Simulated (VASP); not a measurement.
# HfIr3 (Pm-3m) in VASP: further runs

HfIr3 is run at these levels: r2SCAN; tasks: single point.

Program: VASP 6.6.1. These are calculated values, not measurements. Logs are shortened: lines on timing, memory, paths and dates and some standing lists are left out, and cuts for length are marked.

## (1) The cell of the first run

The structure is cubic, space group Pm-3m (No. 221). Conventional cell: a = 3.943 Å, b = 3.943 Å, c = 3.943 Å, α = 90.00°, β = 90.00°, γ = 90.00°. Hf (site symmetry m-3m) has 12 Ir at 2.79 Å within 3.7 Å. Ir (site symmetry 4/mmm) has 4 Hf at 2.79 Å and 8 Ir at 2.79 Å within 3.7 Å.

## (2) Single point, r2SCAN

The input, POSCAR:

```
HfIr3
1.0
    3.9433071300      0.0000000000      0.0000000000
    0.0000000000      3.9433071300      0.0000000000
    0.0000000000      0.0000000000      3.9433071300
Hf Ir
1 3
Direct
    0.0000000000      0.0000000000      0.0000000000
    0.0000000000      0.5000000000      0.5000000000
    0.5000000000      0.0000000000      0.5000000000
    0.5000000000      0.5000000000      0.0000000000
```

The input, INCAR.step1:

```
  PREC = Accurate
  ENCUT = 520
  ISMEAR = -1
  SIGMA = 0.1
  LREAL = F
  LASPH = T
  NELM = 80
  NBANDS = 26
  GGA = PE
  ALGO = Normal
  EDIFF = 1E-4
  LWAVE = T
  LCHARG = F
```

The input, INCAR.step2:

```
  PREC = Accurate
  ENCUT = 520
  EDIFF = 1E-6
  ISMEAR = -1
  SIGMA = 0.1
  LREAL = F
  LASPH = T
  NELM = 80
  ALGO = Normal
  ISIF = 2
  LWAVE = F
  LCHARG = F
  METAGGA = R2SCAN
  LMIXTAU = T
  NBANDS = 26
  ISTART = 1
```

The input, KPOINTS:

```
Automatic mesh
0
Gamma
  9 9 9
```

Potentials or basis: VASP PAW PBE potentials, release 64 (Hf_pv, Ir).

Run with:

```console
cat potpaw_PBE.64/Hf_pv/POTCAR potpaw_PBE.64/Ir/POTCAR > POTCAR
cp INCAR.step1 INCAR
mpirun -np 1 vasp_std > vasp.out
cp INCAR.step2 INCAR
mpirun -np 1 vasp_std > vasp.out
```

OUTCAR:

```text
PREC = Accurate
   ENCUT = 520
   EDIFF = 1E-6
   ISMEAR = -1
   LREAL = F
   LASPH = T
   NELM = 80
   ISIF = 2
   METAGGA = R2SCAN
   ISTART = 1

 ion  position               nearest neighbor table
   1  0.000  0.000  0.000-   2 2.79   3 2.79   4 2.79   2 2.79   3 2.79   2 2.79   4 2.79   2 2.79
                             3 2.79   4 2.79   3 2.79   4 2.79
   2  0.000  0.500  0.500-   1 2.79   3 2.79   4 2.79   1 2.79   4 2.79   1 2.79   3 2.79   1 2.79
                             3 2.79   4 2.79   4 2.79   3 2.79
   3  0.500  0.000  0.500-   1 2.79   2 2.79   4 2.79   1 2.79   4 2.79   2 2.79   4 2.79   4 2.79
                             1 2.79   2 2.79   1 2.79   2 2.79
   4  0.500  0.500  0.000-   1 2.79   2 2.79   3 2.79   2 2.79   3 2.79   1 2.79   3 2.79   3 2.79
                             1 2.79   2 2.79   2 2.79   1 2.79

  LATTYP: Found a simple cubic cell.
 ALAT       =     3.9433071300

  Lattice vectors:

 A1 = (   3.9433071300,   0.0000000000,   0.0000000000)
 A2 = (   0.0000000000,   3.9433071300,   0.0000000000)
 A3 = (   0.0000000000,   0.0000000000,   3.9433071300)

Analysis of symmetry for initial positions (statically):
=====================================================================
 Subroutine PRICEL returns:
 Original cell was already a primitive cell.

 Routine SETGRP: Setting up the symmetry group for a
 simple cubic supercell.

 Subroutine GETGRP returns: Found 48 space group operations
 (whereof 48 operations were pure point group operations)
 out of a pool of 48 trial point group operations.

The static configuration has the point symmetry O_h .

Analysis of symmetry for dynamics (positions and initial velocities):
=====================================================================
 Subroutine PRICEL returns:
 Original cell was already a primitive cell.

 Routine SETGRP: Setting up the symmetry group for a
 simple cubic supercell.

 Subroutine GETGRP returns: Found 48 space group operations
 (whereof 48 operations were pure point group operations)
 out of a pool of 48 trial point group operations.

The dynamic configuration has the point symmetry O_h .

 Subroutine INISYM returns: Found 48 space group operations
 (whereof 48 operations are pure point group operations),
 and found     1 'primitive' translations

----------------------------------------------------------------------------------------

                                     Primitive cell

  volume of cell :      61.3171

  direct lattice vectors                    reciprocal lattice vectors
     3.943307130  0.000000000  0.000000000     0.253594246  0.000000000  0.000000000
     0.000000000  3.943307130  0.000000000     0.000000000  0.253594246  0.000000000
     0.000000000  0.000000000  3.943307130     0.000000000  0.000000000  0.253594246

  length of vectors
     3.943307130  3.943307130  3.943307130     0.253594246  0.253594246  0.253594246

  position of ions in fractional coordinates (direct lattice)
     0.000000000  0.000000000  0.000000000
     0.000000000  0.500000000  0.500000000
     0.500000000  0.000000000  0.500000000
     0.500000000  0.500000000  0.000000000

  ion indices of the primitive-cell ions
   primitive index   ion index
                 1           1
                 2           2
                 3           3
                 4           4

----------------------------------------------------------------------------------------

 KPOINTS: Automatic mesh

Automatic generation of k-mesh.
 Grid dimensions read from file:
 generate k-points for:    9    9    9

 Generating k-lattice:

  Cartesian coordinates                     Fractional coordinates (reciprocal lattice)
     0.028177138  0.000000000  0.000000000     0.111111111  0.000000000  0.000000000
     0.000000000  0.028177138  0.000000000     0.000000000  0.111111111  0.000000000
     0.000000000  0.000000000  0.028177138     0.000000000  0.000000000  0.111111111

  Length of vectors
     0.028177138  0.028177138  0.028177138

  Shift w.r.t. Gamma in fractional coordinates (k-lattice)
     0.000000000  0.000000000  0.000000000

 Subroutine IBZKPT returns following result:
 ===========================================

 Found     35 irreducible k-points:

 Following reciprocal coordinates:
            Coordinates               Weight
  0.000000  0.000000  0.000000      1.000000
  0.111111  0.000000  0.000000      6.000000
  0.222222  0.000000  0.000000      6.000000
  0.333333  0.000000  0.000000      6.000000
  0.444444  0.000000  0.000000      6.000000
  0.111111  0.111111  0.000000     12.000000
[... 16 lines left out ...]
  0.333333  0.333333  0.111111     24.000000
  0.444444  0.333333  0.111111     48.000000
 [... further k-points ...]
   k-points           NKPTS =     35   k-points in BZ     NKDIM =     35   number of bands    NBANDS=     26
   number of dos      NEDOS =    301   number of ions     NIONS =      4
   total plane-waves  NPLWV =  27000
   dimension x,y,z NGX =    30 NGY =   30 NGZ =   30
   dimension x,y,z NGXF=    60 NGYF=   60 NGZF=   60
   ions per type =               1   3
   NGX,Y,Z   is equivalent  to a cutoff of  12.65, 12.65, 12.65 a.u.
   NGXF,Y,Z  is equivalent  to a cutoff of  25.30, 25.30, 25.30 a.u.
 SYSTEM =  unknown system
   PREC   = accura    normal or accurate (medium, high low for compatibility)
   ISTART =      1    job   : 0-new  1-cont  2-samecut
   ICHARG =      0    charge: 1-file 2-atom 10-const
   ISPIN  =      1    spin polarized calculation?
   LNONCOLLINEAR =      F non collinear calculations
   LSORBIT =      F    spin-orbit coupling
   LASPH  =      T    aspherical Exc in radial PAW
   ENCUT  =  520.0 eV  38.22 Ry    6.18 a.u.   7.33  7.33  7.33*2*pi/ulx,y,z
   NELM   =     80;   NELMIN=  2; NELMDL=  0     # of ELM steps
   EDIFF  = 0.1E-05   stopping-criterion for ELM
   LREAL  =      F    real-space projection
   EDIFFG = 0.1E-04   stopping-criterion for IOM
   NSW    =      0    number of steps for IOM
   IBRION =     -1    ionic relax: 0-MD 1-quasi-New 2-CG
   NFREE  =      0    steps in history (QN), initial steepest desc. (CG)
   ISIF   =      2    stress and relaxation
   ISYM   =      2    0-nonsym 1-usesym 2-fastsym
   POTIM  = 0.5000    time-step for ionic-motion
   TEBEG  =    0.0;   TEEND  =   0.0 temperature during run
   PSTRESS=    0.0 pullay stress
   NELECT =      37.0000    total number of electrons
   NUPDOWN=      -1.0000    fix difference up-down
   EMIN   =  10.00;   EMAX   =-10.00  energy-range for DOS
   EFERMI =   0.00;   METHOD = LEGACY
   ISMEAR =    -1;   SIGMA  =   0.10  broadening in eV -4-tet -1-fermi 0-gaus
   EFERMI_NEDOS =   21; number of points for ismear=-14 and -15
   IALGO  =     38    algorithm
   IMIX   =      4    mixing-type and parameters
     AMIX     =   0.40;   BMIX     =  1.00
     AMIX_MAG =   1.60;   BMIX_MAG =  1.00
  volume/ion in A,a.u.               =      15.33       103.45
  Fermi-wavevector in a.u.,A,eV,Ry     =   1.383401  2.614249 26.038813  1.913799
  Thomas-Fermi vector in A             =   2.508002
   LORBIT       =      0    0 simple, 1 ext, 2 COOP (PROOUT), +10 PAW based schemes
   METAGGA = R2SCAN    functional components
   LHFCALC =     F    Hartree Fock is set to
   AEXX    =    0.0000 exact exchange contribution
   IVDW    =     0    specifies the selected vdW correction
   LEPSILON=     F    determine dielectric tensor
   LRPA    =     F    only Hartree local field effects (RPA)
 non-spin polarized calculation
  energy-cutoff  :      520.00
  volume of cell :       61.32
 maximum number of plane-waves:      1668
 NGX is ok and might be reduce to    30
   NGX = 15   NGY = 15   NGZ = 15

 number of electron      36.9999998 magnetization

 Free energy of the ion-electron system (eV)
  ---------------------------------------------------
  ext. energy  EPLUGINS =         0.00000000
  ---------------------------------------------------
  free energy    TOTEN  =      -205.86589456 eV

  energy without entropy =     -205.77725505  energy(sigma->0) =     -205.82157481

 E-fermi :   8.1122     XC(G=0): -14.6227

 val. band max:        8.0996121147   @ k =   0.3333   0.3333   0.0000
 cond. band min:       8.1522817411   @ k =   0.4444   0.1111   0.0000
 fundamental gap:      0.0526696263
 Fermi energy:         8.1122231118

 k-point     1 :       0.0000    0.0000    0.0000
  band No.  band energies     occupation
      1     -23.0297      2.00000
      2     -23.0297      2.00000
      3     -23.0297      2.00000
      4      -1.7352      2.00000
      5       1.5810      2.00000
      6       1.5924      2.00000
[... 18 lines left out ...]
     25      15.0267      0.00000
     26      15.0267      0.00000

 k-point     2 :       0.1111    0.0000    0.0000
  band No.  band energies     occupation
      1     -23.0401      2.00000
      2     -23.0315      2.00000
      3     -23.0315      2.00000
      4      -1.5458      2.00000
      5       1.6674      2.00000
      6       1.7180      2.00000
[... 18 lines left out ...]
     25      15.0164      0.00000
     26      15.0724      0.00000

 k-point     3 :       0.2222    0.0000    0.0000
  band No.  band energies     occupation
      1     -23.0662      2.00000
      2     -23.0359      2.00000
      3     -23.0359      2.00000
      4      -0.9966      2.00000
      5       1.8610      2.00000
      6       2.0816      2.00000
[... 18 lines left out ...]
     25      14.9152      0.00000
     26      15.7557      0.00000

 k-point     4 :       0.3333    0.0000    0.0000
  band No.  band energies     occupation
      1     -23.0956      2.00000
      2     -23.0409      2.00000
      3     -23.0409      2.00000
      4      -0.1547      2.00000
      5       1.9970      2.00000
      6       2.5634      2.00000
[... 18 lines left out ...]
     25      14.8407      0.00000
     26      16.7023      0.00000
[... 496 lines left out ...]
      1     -23.1026      2.00000
      2     -23.0665      2.00000
      3     -23.0509      2.00000
      4       1.3345      2.00000
      5       2.2303      2.00000
      6       3.3175      2.00000
[... 18 lines left out ...]
     25      12.9120      0.00000
     26      16.0859      0.00000

 k-point    23 :       0.3333    0.3333    0.1111
  band No.  band energies     occupation
      1     -23.0912      2.00000
      2     -23.0753      2.00000
      3     -23.0531      2.00000
      4       1.0865      2.00000
      5       2.8824      2.00000
      6       2.9547      2.00000
[... 18 lines left out ...]
     25      13.2103      0.00000
     26      15.3080      0.00000

 k-point    24 :       0.4444    0.3333    0.1111
  band No.  band energies     occupation
      1     -23.0949      2.00000
      2     -23.0796      2.00000
      3     -23.0554      2.00000
      4       1.7560      2.00000
      5       2.5118      2.00000
      6       3.2385      2.00000
[... 18 lines left out ...]
     25      12.7125      0.00000
     26      15.3601      0.00000

 [... further k-points ...]
[... 5 lines left out ...]
  --------------------------------------------------------------------------------------
  -------------------------------------------------------------------------------------
  Total       -0.0374845     -0.0374845     -0.0374845      0.0000000      0.0000000      0.0000000
  in kB       -0.9794451     -0.9794451     -0.9794451      0.0000000      0.0000000      0.0000000
  external PRESSURE =      -0.9794451 kB  Pullay stress =       0.0000000 kB

 VOLUME and BASIS-vectors are now :
 -----------------------------------------------------------------------------
  energy-cutoff  :      520.00
  volume of cell :       61.32
      direct lattice vectors                 reciprocal lattice vectors
     3.943307130  0.000000000  0.000000000     0.253594246  0.000000000  0.000000000
     0.000000000  3.943307130  0.000000000     0.000000000  0.253594246  0.000000000
     0.000000000  0.000000000  3.943307130     0.000000000  0.000000000  0.253594246

 POSITION                                       TOTAL-FORCE (eV/Angst)
 -----------------------------------------------------------------------------------
      0.00000      0.00000      0.00000         0.000000      0.000000      0.000000
      0.00000      1.97165      1.97165         0.000000      0.000000      0.000000
      1.97165      0.00000      1.97165         0.000000      0.000000      0.000000
      1.97165      1.97165      0.00000         0.000000      0.000000      0.000000
 -----------------------------------------------------------------------------------
    total drift:                                0.000000      0.000000     -0.000000

  FREE ENERGIE OF THE ION-ELECTRON SYSTEM (eV)
  ---------------------------------------------------
  free  energy   TOTEN  =      -205.8658945631 eV

  energy  without entropy=     -205.7772550524  energy(sigma->0) =     -205.82157481
```

Run time: 3.1 min. Hardware: 1 thread of Intel Xeon 6975P-C, shared host; peak memory 0.2 GiB.

What came out:

```
Free energy : -205.8659 eV
Pressure    : -0.1 GPa
```

Caveat: the PAW data sets were made with another functional, which shifts forces and pressure a little; spin-orbit coupling is left out, which moves the levels of the heavy elements.

## (3) Single point, r2SCAN

This run uses another cell than the first one, of 15.64 Å³/atom, 1.020 times its volume.

The input, POSCAR:

```
HfIr3
1.0
    3.9694225100      0.0000000000      0.0000000000
    0.0000000000      3.9694225100      0.0000000000
    0.0000000000      0.0000000000      3.9694225100
Hf Ir
1 3
Direct
    0.0000000000      0.0000000000      0.0000000000
    0.0000000000      0.5000000000      0.5000000000
    0.5000000000      0.0000000000      0.5000000000
    0.5000000000      0.5000000000      0.0000000000
```

The input, INCAR.step1:

```
PREC = Accurate
ENCUT = 520
ISMEAR = -1
SIGMA = 0.1
LREAL = False
LASPH = True
NELM = 60
NBANDS = 26
GGA = PE
ALGO = Normal
EDIFF = 1E-4
LWAVE = True
LCHARG = False
```

The input, INCAR.step2:

```
PREC = Accurate
ENCUT = 520
EDIFF = 1E-6
ISMEAR = -1
SIGMA = 0.1
LREAL = False
LASPH = True
NELM = 60
ALGO = Normal
ISIF = 2
LWAVE = False
LCHARG = False
METAGGA = R2SCAN
LMIXTAU = True
NBANDS = 26
ISTART = 1
```

The input, KPOINTS:

```
regular mesh
0
Gamma
  9 9 9
```

Potentials or basis: VASP PAW PBE potentials, release 64 (Hf_pv, Ir).

Run with:

```console
cat potpaw_PBE.64/Hf_pv/POTCAR potpaw_PBE.64/Ir/POTCAR > POTCAR
cp INCAR.step1 INCAR
mpirun -np 1 vasp_std > vasp.out
cp INCAR.step2 INCAR
mpirun -np 1 vasp_std > vasp.out
```

Run time: 3 min. Hardware: 1 thread of Intel Xeon 6975P-C, shared host; peak memory 0.2 GiB.

Results (log left out):

- Free energy: -205.8432 eV
- Pressure: -5.8 GPa

Levels at points of the mesh, in eV from the Fermi level:
```tsv
k point	band 17	band 18	band 19	band 20	band 21	band 22
(0.00, 0.00, 0.00)	1.95	1.95	1.95	2.89	2.89	2.89
```

Caveat: the PAW data sets were made with another functional, which shifts forces and pressure a little; spin-orbit coupling is left out, which moves the levels of the heavy elements.

(Part 1 of 2 ends here.)
